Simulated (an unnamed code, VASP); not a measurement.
# Zr: VASP beside the unnamed code

Aim: how closely do two programs agree when they are given the same cell, functional and k mesh? The cell is taken from a series of runs on this material, whose earlier steps may have relaxed, scaled, displaced or heated it; both programs get it as it stands.

Program: the unnamed code. Level of theory: plane waves, with VASP 6.6.1 beside it; PBEsol. Results are calculated unless marked as measured.

### 1. The starting structure

The cell holds 6 atoms: 6 Zr. Its edges and angles: a = 3.232 Å, b = 3.232 Å, c = 25.867 Å, α = 90.0°, β = 90.0°, γ = 120.0°. It derives from Zr (Zirconium). As first built, before any earlier steps moved the atoms or strained the cell (in the runner's words): stoichiometric True; symmetric True. Vacuum lies along c.

As a file:

```
Zr
1.0
     3.23200    0.00000    0.00000
    -1.61600    2.79899    0.00000
     0.00000    0.00000   25.86750
Zr
6
Direct
  0.33333 0.66667 0.74097
  0.66667 0.33333 0.64903
  0.33333 0.66667 0.54974
  0.66667 0.33333 0.45026
  0.33333 0.66667 0.35097
  0.66667 0.33333 0.25903
```

### 2. VASP: single point, PBEsol

A single point takes one fixed geometry, so differences don't come from the geometry; what else differs is listed under the comparison.

Lines of VASP's logs that name or quote its potential files are left out.

Contents of INCAR:

```
SYSTEM = Zr
PREC = Accurate
ENCUT = 400
EDIFF = 1E-06
NELM = 120
ISMEAR = -1
SIGMA = 0.05
LREAL = .FALSE.
ALGO = Normal
GGA = PS
NBANDS = 44
LASPH = .TRUE.
LORBIT = 11
LWAVE = .FALSE.
LCHARG = .FALSE.
ISIF = 2
GGA_COMPAT = .FALSE.
KPAR = 2
```

Contents of POSCAR:

```
Zr
1.0
    3.2320000000      0.0000000000      0.0000000000
   -1.6160000000      2.7989941050      0.0000000000
    0.0000000000      0.0000000000     25.8675000000
Zr
6
Direct
    0.3333333333      0.6666666667      0.7409718026
    0.6666666666      0.3333333334      0.6490276136
    0.3333333333      0.6666666667      0.5497438870
    0.6666666666      0.3333333334      0.4502561130
    0.3333333333      0.6666666667      0.3509723864
    0.6666666666      0.3333333334      0.2590281974
```

Contents of KPOINTS:

```
Automatic mesh
0
Gamma
12 12 1
0 0 0
```

The projector-augmented-wave data sets are Zr_sv (PBE family, release 64).

Started as:

```bash
$ mpirun -np 2 vasp_std
```

Numbers of over 12 decimals in the logs are rounded to 6 here.

Output:

```text
[banner, memory and clock lines left out]
running    2 mpi-ranks, on    1 nodes
 distrk:  each k-point on    1 cores,    2 groups
 distr:  one band on    1 cores,    1 groups

 POSCAR found type information on POSCAR Zr
 POSCAR found :  1 types and       6 ions
|                                                                             |
|               ----> ADVICE to this user running VASP <----                  |
|                                                                             |
|     You enforced a specific xc type in the INCAR file but a different       |
|     [... a line on the potential file left out ...]
|     I HOPE YOU KNOW WHAT YOU ARE DOING!                                     |
|                                                                             |

 LDA part: xc-table for (Slater+PW92), standard interpolation
 POSCAR, INCAR and KPOINTS ok, starting setup
 FFT: planning ... GRIDC
 FFT: planning ... GRID_SOFT
 FFT: planning ... GRID
 WAVECAR not read
 entering main loop
       N       E                     dE             d eps       ncg     rms          rms(c)
DAV:   1     0.644346261056E+03    0.64435E+03   -0.34917E+04  2000   0.127E+03
DAV:   2     0.123608927888E+02   -0.63199E+03   -0.62123E+03  1920   0.411E+02
DAV:   3    -0.477349254330E+02   -0.60096E+02   -0.58796E+02  2712   0.806E+01
DAV:   4    -0.562200498558E+02   -0.84851E+01   -0.84307E+01  2756   0.302E+01
DAV:   5    -0.570401813730E+02   -0.82013E+00   -0.81846E+00  2544   0.744E+00    0.271E+01
DAV:   6    -0.780178174083E+02   -0.20978E+02   -0.17412E+02  2424   0.402E+01    0.221E+01
DAV:   7    -0.675557543728E+02    0.10462E+02   -0.52252E+02  2320   0.326E+01    0.166E+01
DAV:   8    -0.553615902067E+02    0.12194E+02   -0.80643E+01  2336   0.211E+01    0.979E+00
DAV:   9    -0.529007835292E+02    0.24608E+01   -0.18158E+01  2288   0.972E+00    0.574E+00
DAV:  10    -0.529049076442E+02   -0.41241E-02   -0.19424E+00  2440   0.287E+00    0.511E+00
DAV:  11    -0.528989750974E+02    0.59325E-02   -0.11782E-01  2600   0.677E-01    0.514E+00
DAV:  12    -0.527049668388E+02    0.19401E+00   -0.30366E-01  2336   0.179E+00    0.426E+00
DAV:  13    -0.525655637876E+02    0.13940E+00   -0.95927E-01  2208   0.545E+00    0.236E+00
DAV:  14    -0.525599720092E+02    0.55918E-02   -0.76074E-02  2268   0.124E+00    0.206E+00
[...]
DAV:  22    -0.525198024146E+02    0.46151E-05   -0.88195E-05  2124   0.406E-02    0.339E-02
DAV:  23    -0.525199201582E+02   -0.11774E-03   -0.36706E-04  2400   0.717E-02    0.297E-02
DAV:  24    -0.525199514750E+02   -0.31317E-04   -0.93385E-05  2204   0.353E-02    0.337E-02
DAV:  25    -0.525199795936E+02   -0.28119E-04   -0.16625E-05  1720   0.227E-02    0.140E-02
DAV:  26    -0.525199977113E+02   -0.18118E-04   -0.70789E-06  1624   0.129E-02    0.631E-03
DAV:  27    -0.525200085917E+02   -0.10880E-04   -0.61425E-06  1616   0.100E-02    0.171E-03
DAV:  28    -0.525200110274E+02   -0.24357E-05   -0.84886E-07  1188   0.541E-03    0.304E-03
DAV:  29    -0.525200116181E+02   -0.59068E-06   -0.57906E-07  1056   0.391E-03
   1 F= -.52520012E+02 E0= -.52492657E+02  d E =-.547102E-01
```

Parts of OUTCAR (step 2):

```text
ion  position               nearest neighbor table
   1  0.333  0.667  0.741-   2 3.02   2 3.02   2 3.02
   2  0.667  0.333  0.649-   1 3.02   1 3.02   1 3.02   3 3.17   3 3.17   3 3.17
   3  0.333  0.667  0.550-   2 3.17   2 3.17   2 3.17   4 3.18   4 3.18   4 3.18
   4  0.667  0.333  0.450-   5 3.17   5 3.17   5 3.17   3 3.18   3 3.18   3 3.18
   5  0.333  0.667  0.351-   6 3.02   6 3.02   6 3.02   4 3.17   4 3.17   4 3.17
   6  0.667  0.333  0.259-   5 3.02   5 3.02   5 3.02

  LATTYP: Found a hexagonal cell.
 ALAT       =     3.2320000000
 C/A-ratio  =     8.0035581683

 Subroutine GETGRP returns: Found 12 space group operations
 (whereof 12 operations were pure point group operations)

The static configuration has the point symmetry D_3d.

 Found     19 irreducible k-points:

   k-points           NKPTS =     19   k-points in BZ     NKDIM =     19   number of bands    NBANDS=     44

   dimension x,y,z NGX =    24 NGY =   24 NGZ =  180
   dimension x,y,z NGXF=    48 NGYF=   48 NGZF=  360

   ENCUT  =  400.0 eV  29.40 Ry    5.42 a.u.   5.27  5.27 42.18*2*pi/ulx,y,z

   NELECT =      72.0000    total number of electrons

 k-points in reciprocal lattice and weights: Automatic mesh
   0.00000000  0.00000000  0.00000000       0.007
   0.08333333 -0.00000000  0.00000000       0.042
   0.16666667  0.00000000  0.00000000       0.042
   0.25000000  0.00000000  0.00000000       0.042
   0.33333333  0.00000000  0.00000000       0.042
   0.41666667  0.00000000  0.00000000       0.042
   0.50000000  0.00000000  0.00000000       0.021
   0.08333333  0.08333333  0.00000000       0.042
   0.16666667  0.08333333  0.00000000       0.083
[...]
0.33333333  0.25000000  0.00000000       0.083
   0.33333333  0.33333333  0.00000000       0.014

 average (electrostatic) potential at core
       1 -79.8521       2 -79.4610       3 -79.6211       4 -79.6211       5 -79.4610
       6 -79.8521

 E-fermi :   3.6651

 k-point     1 :       0.0000    0.0000    0.0000
  band No.  band energies     occupation
    ...
     28       0.0899      2.00000
     29       0.4708      2.00000
     30       0.6050      2.00000
     31       3.4594      1.96784
     32       3.5641      1.76582
     33       4.0567      0.00079
     34       4.2197      0.00003
     35       4.3124      0.00000
     36       4.3124      0.00000
     37       4.3150      0.00000
    ...

 k-point     2 :       0.0833   -0.0000    0.0000
  band No.  band energies     occupation
    ...
     28       0.2734      2.00000
     29       0.6583      2.00000
     30       0.7858      2.00000
     31       3.3350      1.99729
     32       3.4310      1.98166
     33       3.8504      0.04794
     34       3.9030      0.01703
     35       4.0539      0.00084
     36       4.1577      0.00011
     37       4.2281      0.00003
    ...

 k-point     3 :       0.1667    0.0000    0.0000
  band No.  band energies     occupation
    ...
     31       2.9493      2.00000
     32       3.0126      2.00000
     33       3.3394      1.99704
     34       3.4453      1.97565
     35       3.5746      1.71886
     36       3.8154      0.09427
     37       3.8500      0.04832
     38       4.1903      0.00005
     39       4.4368      0.00000
     40       4.5674      0.00000
    ...

  Total       -3.7246142     -3.7246142     -0.5121585     -0.0000000      0.0000000      0.0000000
  in kB      -25.5014038    -25.5014038     -3.5066078     -0.0000000      0.0000000      0.0000000
  external PRESSURE =     -18.1698051 kB  Pullay stress =       0.0000000 kB

  energy-cutoff  :      400.00
  volume of cell :      234.01
      direct lattice vectors                 reciprocal lattice vectors
     3.232000000  0.000000000  0.000000000     0.309405941  0.178635603  0.000000000
    -1.616000000  2.798994105  0.000000000     0.000000000  0.357271206  0.000000000
     0.000000000  0.000000000 25.867500000     0.000000000  0.000000000  0.038658548

 POSITION                                       TOTAL-FORCE (eV/Angst)
 -----------------------------------------------------------------------------------
     -0.00000      1.86600     19.16709        -0.000000     -0.000000      0.004021
      1.61600      0.93300     16.78872        -0.000000     -0.000000      0.004537
     -0.00000      1.86600     14.22050        -0.000000      0.000000     -0.138869
      1.61600      0.93300     11.64700         0.000000     -0.000000      0.138869
     -0.00000      1.86600      9.07878         0.000000     -0.000000     -0.004537
      1.61600      0.93300      6.70041         0.000000      0.000000     -0.004021
 -----------------------------------------------------------------------------------
    total drift:                                0.000003     -0.000002     -0.000000

  FREE ENERGIE OF THE ION-ELECTRON SYSTEM (eV)
  ---------------------------------------------------
  free  energy   TOTEN  =       -52.5200116181 eV

  energy  without entropy=      -52.4653013921  energy(sigma->0) =      -52.49265651

 total charge
# of ion       s       p       d       tot
------------------------------------------
    1        2.251   5.928   1.659   9.837
    2        2.243   5.961   1.666   9.869
    3        2.236   5.955   1.636   9.827
    4        2.236   5.955   1.636   9.827
    5        2.243   5.961   1.666   9.869
    6        2.251   5.928   1.659   9.837
--------------------------------------------------
tot         13.459  35.686   9.922  59.067

[... 3 further parts left out ...]
```

### 3. The unnamed code: single point, PBEsol

The unnamed code runs on its default PAW (the set named soft_2) files.

The same cell, functional, mesh and smearing now go to the unnamed code, which takes its cutoff from its data sets.

Contents of input.yaml:

```yaml
crystal:
  lattice:
    - [3.232, 0.0, 0.0]
    - [-1.616, 2.798994105, 0.0]
    - [0.0, 0.0, 25.8675]
  atoms:
    - { symbol: Zr, position: [0.3333333333, 0.6666666667, 0.7409718026] }
    - { symbol: Zr, position: [0.6666666667, 0.3333333333, 0.6490276136] }
    - { symbol: Zr, position: [0.3333333333, 0.6666666667, 0.549743887] }
    - { symbol: Zr, position: [0.6666666667, 0.3333333333, 0.450256113] }
    - { symbol: Zr, position: [0.3333333333, 0.6666666667, 0.3509723864] }
    - { symbol: Zr, position: [0.6666666667, 0.3333333333, 0.2590281974] }
kpoints:
  mp_grid: { grid: [12, 12, 1] }
scf:
  occupations: { method: fermi_dirac, width: 0.05 }
  n_extra_bands: 9
hamiltonian:
  xc: pbesol
  pseudopotentials: { kind: paw }
output:
  forces: true
  write_potential: true
  volumetric_format: []
  efg: { contact_densities: true }
  dos:
    projected: true
    de: 0.05
    e_range: [-30, 12]
    method: { smearing: { sigma: 0.15, scheme: gaussian } }
  eigenstates:
    kpoints:
      - [0.33333333, 0.33333333, 0.0]
      - [0.31666667, 0.31666667, 0.0]
      - [0.3, 0.3, 0.0]
      - [0.28333333, 0.28333333, 0.0]
      - [0.26666667, 0.26666667, 0.0]
      - [0.25, 0.25, 0.0]
      - [0.23333333, 0.23333333, 0.0]
      - [0.21666667, 0.21666667, 0.0]
      - [0.2, 0.2, 0.0]
      - [0.18333333, 0.18333333, 0.0]
      - [0.16666667, 0.16666667, 0.0]
      - [0.15, 0.15, 0.0]
      - [0.13333333, 0.13333333, 0.0]
      - [0.11666667, 0.11666667, 0.0]
      - [0.1, 0.1, 0.0]
      - [0.08333333, 0.08333333, 0.0]
      - [0.06666667, 0.06666667, 0.0]
      - [0.05, 0.05, 0.0]
      - [0.03333333, 0.03333333, 0.0]
      - [0.01666667, 0.01666667, 0.0]
      - [0.0, 0.0, 0.0]
      - [0.02777778, 0.0, 0.0]
      - [0.05555556, 0.0, 0.0]
      - [0.08333333, 0.0, 0.0]
      - [0.11111111, 0.0, 0.0]
      - [0.13888889, 0.0, 0.0]
      - [0.16666667, 0.0, 0.0]
      - [0.19444444, 0.0, 0.0]
      - [0.22222222, 0.0, 0.0]
      - [0.25, 0.0, 0.0]
      - [0.27777778, 0.0, 0.0]
      - [0.30555556, 0.0, 0.0]
      - [0.33333333, 0.0, 0.0]
      - [0.36111111, 0.0, 0.0]
      - [0.38888889, 0.0, 0.0]
      - [0.41666667, 0.0, 0.0]
      - [0.44444444, 0.0, 0.0]
      - [0.47222222, 0.0, 0.0]
      - [0.5, 0.0, 0.0]
      - [0.48333333, 0.03333333, 0.0]
      - [0.46666667, 0.06666667, 0.0]
      - [0.45, 0.1, 0.0]
      - [0.43333333, 0.13333333, 0.0]
      - [0.41666667, 0.16666667, 0.0]
      - [0.4, 0.2, 0.0]
      - [0.38333333, 0.23333333, 0.0]
      - [0.36666667, 0.26666667, 0.0]
      - [0.35, 0.3, 0.0]
    e_range: [-8.0, 4.0]
    unfold:
      supercell_matrix: [[1, 0, 0], [0, 1, 0], [0, 0, 1]]
      layers:
        axis: 3
        edges: [0.104394, 0.400614, 0.400714, 0.599286, 0.599386, 0.895606]
```

Started as:

```bash
$ dft run input.yaml --threads 4 --pin off --max-ram 10240MiB --backend cpu --events-out ev --progress --plain --runs-dir out
```

Output:

```text
scf.n_extra_bands = 9 over 36 filled bands (N_el = 72.0): the run solves 45 bands
Zr: output.efg is read without spin–orbit coupling, which moves field gradients at and beside such atoms by some per cent and up to a factor of two; PAW files take it under magnetization.noncollinear and magnetization.spin_orbit
Engine: dft, aarch64-unknown-linux-gnu
Pseudopotentials: kind: paw
Pseudopotential: Zr, paw, valence charge 12, recommended cutoff 420 eV (normal), Zr.paw
Functional definition: PBEsol
  exchange = pbesol_x
  correlation = pbesol_c
Crystal: 6 atoms, lattice volume = 234.006 Å³
Basis set: ecut = 420 eV, 4671 PW (Γ), exchange–correlation on 48×48×360 points (8 copies of the dense FFT grid, shifted against one another)
Bands: 45, of which v1, the nominal top of the filled ones, is band 36 counted from 1 (35 counted from 0)
Symmetry: 12 space group operations
Space group: P-3m1 (ITA 164), of the structure as read, at distance tolerance 6.2e-5 Å
k-points: 19 of 144
Non-local potential: Zr, projectors of the file, l = 0: 3, l = 1: 2, l = 2: 2, l = 3: 2
PAW form: soft (Blöchl's): semilocal exchange-correlation on the pseudo side does not see the compensation charge
PAW frozen core: Zr, regenerated for the run's functional, and the local potential with it (the file was generated under x = pbe(κ = 0.804, μ = 0.219515), c = pbe(β = 0.066725))
PAW one-centre angular grid: Zr, 590 points (default); XC on 64 Gauss nodes
Initial density: superposition of atomic densities (neutral atoms: chi_scale 0, normalization atom), corrected by the library's trained network
Initial wavefunctions: pseudopotential atomic-orbital guess
Functional: x = pbesol(κ = 0.804, μ = 0.123457), c = pbesol(β = 0.046)
SCF iter   1: F=—  HF=-24769.887194 eV  |F-HF|=—  |Δ(HF+E_count)|=         —  Δρ=6.94e-3  dr2=3.58e0  ethr=1.77e-3  ⟨swp⟩=8.4  Hψ=3725  notcnv=0
preconditioner: auto → LDOS  [metal: Δε(μ)=0.007 eV  Ē_g=2.576 eV  σ=0.050 eV  W_gap=0.04  n_scr=18 (ndim 8)  ℏωp=11.9 eV  f_vac=0.354  D(μ)=6.70/eV (n_scr^D=36)  β→1.0]
SCF iter   2: F=—  HF=-24769.842914 eV  |F-HF|=—  |Δ(HF+E_count)|=   4.43e-2  Δρ=2.27e-3  dr2=2.12e-1  ethr=1.77e-3  ⟨swp⟩=1.0  Hψ=1007  notcnv=0
SCF iter   3: F=—  HF=-24769.839230 eV  |F-HF|=—  |Δ(HF+E_count)|=   3.68e-3  Δρ=6.23e-4  dr2=7.26e-3  ethr=2.95e-4  ⟨swp⟩=1.3  Hψ=862  notcnv=0
SCF iter   4: F=—  HF=-24769.839176 eV  |F-HF|=—  |Δ(HF+E_count)|=   5.40e-5  Δρ=1.73e-4  dr2=1.63e-4  ethr=1.01e-5  ⟨swp⟩=1.3  Hψ=888  notcnv=0
SCF iter   5: F=—  HF=-24769.839214 eV  |F-HF|=—  |Δ(HF+E_count)|=   3.77e-5  Δρ=6.38e-5  dr2=1.97e-5  ethr=2.27e-7  ⟨swp⟩=2.5  Hψ=1290  notcnv=0
SCF iter   6: F=—  HF=-24769.839038 eV  |F-HF|=—  |Δ(HF+E_count)|=   1.76e-4  Δρ=1.88e-5  dr2=2.75e-6  ethr=2.73e-8  ⟨swp⟩=2.1  Hψ=1246  notcnv=0
SCF iter   7: F=—  HF=-24769.839038 eV  |F-HF|=—  |Δ(HF+E_count)|=   3.00e-7  Δρ=5.86e-6  dr2=1.65e-7  ethr=3.81e-9  ⟨swp⟩=2.0  Hψ=1116  notcnv=0
SCF iter   8: F=-24769.839038 eV  HF=-24769.839038 eV  |F-HF|=1.30e-9  |Δ(HF+E_count)|=   3.89e-8  Δρ=2.07e-6  dr2=2.55e-8  ethr=1.39e-10  ⟨swp⟩=12.6  Hψ=6497  notcnv=0
SCF 1 converged in 8 iterations: F = -24769.839038 eV  dr2 = 2.55e-8
  greatest PAW one-centre occupation: 0.997 electrons in one spin orbital (limit 2), on the Zr atom at site 5 (counted from 0), in its partial waves of l = 0
NSCF: frozen V_eff on 48 k-points
WARN: The output density's exchange-correlation potential varies sharply where the density is thin. Do not read a vacuum level from v_tot or v_xc, or from such a field of the output density. On a cell that repeats whose density bears no net charge and no dipole along the vacuum's axis use v_es (v_loc + v_h of the components); under efield.dipole_correction with no amplitude use v_es + v_field, which holds any externa [...]
SCF converged after 8 iterations
Free energy (F): -24769.839038 eV
Harris-Foulkes:  -24769.839038 eV  (|F-HF|=1.30e-9)
Internal energy: -24769.784348 eV  (E = F + TS)
E sigma→0 (E₀):  -24769.811693 eV
Entropy (-TS):   -0.054690 eV (-9.115 meV/atom)
Fermi energy:    6.657378 eV
--- Per-component energies (eV) ---
  E_band       = -1104.408809
  E_kinetic    = 1993.984594
  E_local      = -43476.317437  (includes V_loc(G=0)·N_el)
  E_nonlocal   = 495.547122
  E_hartree    = 20755.486182
  E_xc         = -958.957645
  E_vxc        = -1137.064738  (∫ρ·V_xc dr)
  E_paw        = -17401.892968  (= ΣΔE_a)
  E_vpaw       = -491.528881  (= ΣTr[D̂ρ^β])
  E_aug_tail   = 0.000140  (compensation charges beyond the density's cutoff)
  E_ewald      = 13821.371342
  E_core_change = 0.994323  (= ΣΔE_core)
  E_smearing   = -0.054690  (= −TS)
  E_closure    = -0.000000  (closes the sum)
  Σ components = -24769.839038   (vs F -24769.839038, Δ=0.00e0)
--- Forces (eV/Å), atoms counted from 1 ---
  atom   1  Zr    -0.00000000    -0.00000000    -0.00514186
  atom   2  Zr     0.00000000     0.00000000     0.00652228
  atom   3  Zr    -0.00000000    -0.00000000    -0.13841171
  atom   4  Zr     0.00000000     0.00000000     0.13841171
  atom   5  Zr    -0.00000000    -0.00000000    -0.00652228
  atom   6  Zr     0.00000000     0.00000000     0.00514186
  max |Σ_I F_I| component: 1.85e-17 eV/Å
--- PAW observables at the nuclei: V_zz in 10²¹ V/m², potentials from the cell's mean, atoms counted from 1 ---
  atom   1  Zr V_zz =    +4.983998   η = 0.0000   by run symmetry: allowed
            electrostatic potential = -5920.015144 V   contact ρ = 489735.285427 e/Å³
  atom   2  Zr V_zz =    +5.294529   η = 0.0000   by run symmetry: allowed
            electrostatic potential = -5920.513982 V   contact ρ = 489732.026428 e/Å³
  atom   3  Zr V_zz =    +5.099607   η = 0.0000   by run symmetry: allowed
            electrostatic potential = -5920.312829 V   contact ρ = 489730.864550 e/Å³
  atom   4  Zr V_zz =    +5.099607   η = 0.0000   by run symmetry: allowed
            electrostatic potential = -5920.312829 V   contact ρ = 489730.864550 e/Å³
  atom   5  Zr V_zz =    +5.294529   η = 0.0000   by run symmetry: allowed
            electrostatic potential = -5920.513982 V   contact ρ = 489732.026428 e/Å³
  atom   6  Zr V_zz =    +4.983998   η = 0.0000   by run symmetry: allowed
            electrostatic potential = -5920.015144 V   contact ρ = 489735.285427 e/Å³
--- Band table (eV; the first three rows and the last of 19) ---
  k-point 0: bands = [... 32 lower, 7.0488, 7.2124, 7.3038, 7.3038, 7.3065, 7.3065, 7.4217, 7.4217, ... 5 higher]
  k-point 1: bands = [... 32 lower, 6.8424, 6.8953, 7.0457, 7.1493, 7.2201, 7.4291, 7.4654, 7.5140, ... 5 higher]
  k-point 2: bands = [... 32 lower, 6.3316, 6.4373, 6.5663, 6.8078, 6.8420, 7.1819, 7.4284, 7.5591, ... 5 higher]
  k-point 18: bands = [... 32 lower, 5.5416, 5.8071, 5.8071, 6.6930, 6.6930, 6.7803, 6.7893, 6.8024, ... 5 higher]
```

Run time: 10 s. Hardware: 4 threads of Arm Neoverse V1, shared host; peak memory 0.74 GiB.

The column dr2 measures how far the density is from self-consistency, as an energy; F and HF (Harris–Foulkes) agree once it is small.

### 4. Comparison

Known differences besides the potentials themselves: the cutoff is 420 eV in the unnamed code and 400 eV in VASP; the unnamed code makes its cores anew for this functional, VASP keeps those of its PBE data sets. Total energies have different zeros and are not compared.

Forces (eV/Å; atoms numbered as in POSCAR):

```
atom       unnamed x, y, z          VASP x, y, z
 Zr1  0.000, 0.000, -0.005   0.000, 0.000, 0.004
 Zr2   0.000, 0.000, 0.007   0.000, 0.000, 0.005
 Zr3  0.000, 0.000, -0.138  0.000, 0.000, -0.139
 Zr4   0.000, 0.000, 0.138   0.000, 0.000, 0.139
 Zr5  0.000, 0.000, -0.007  0.000, 0.000, -0.005
 Zr6   0.000, 0.000, 0.005  0.000, 0.000, -0.004
```

The forces differ by 3.1 meV/Å r.m.s., which is 6.8 % of the r.m.s. force of 0.046 eV/Å (both taken over all components). Where the cell holds vacuum, a pressure given here is an average over it and none of the material.

### 5. Outcome

| Property | Result |
| --- | --- |
| r.m.s. force difference (single point, PBEsol) | 3.1 meV/Å |

What this shows: The r.m.s. force difference is 3.1 meV/Å (single point, PBEsol), within the 12 meV/Å picked in this series as the mark of a large difference. How closely two codes agree says nothing of how well the functional describes the real material.

[Lines on the potential files, build, host, timing and source positions are cut from VASP's logs without a mark.]

[Logs are printed without paths, hosts, clocks, repeated set-up lines and the standing remarks that a program may print on its own settings, such as how far it seeks lower states.]

[Hosts, paths, dates, database ids (printed as entryN), source tags and the programs' standing remarks are cut or masked in the printed files.]

[VASP runs that did not converge can be left out without a line of their own.]
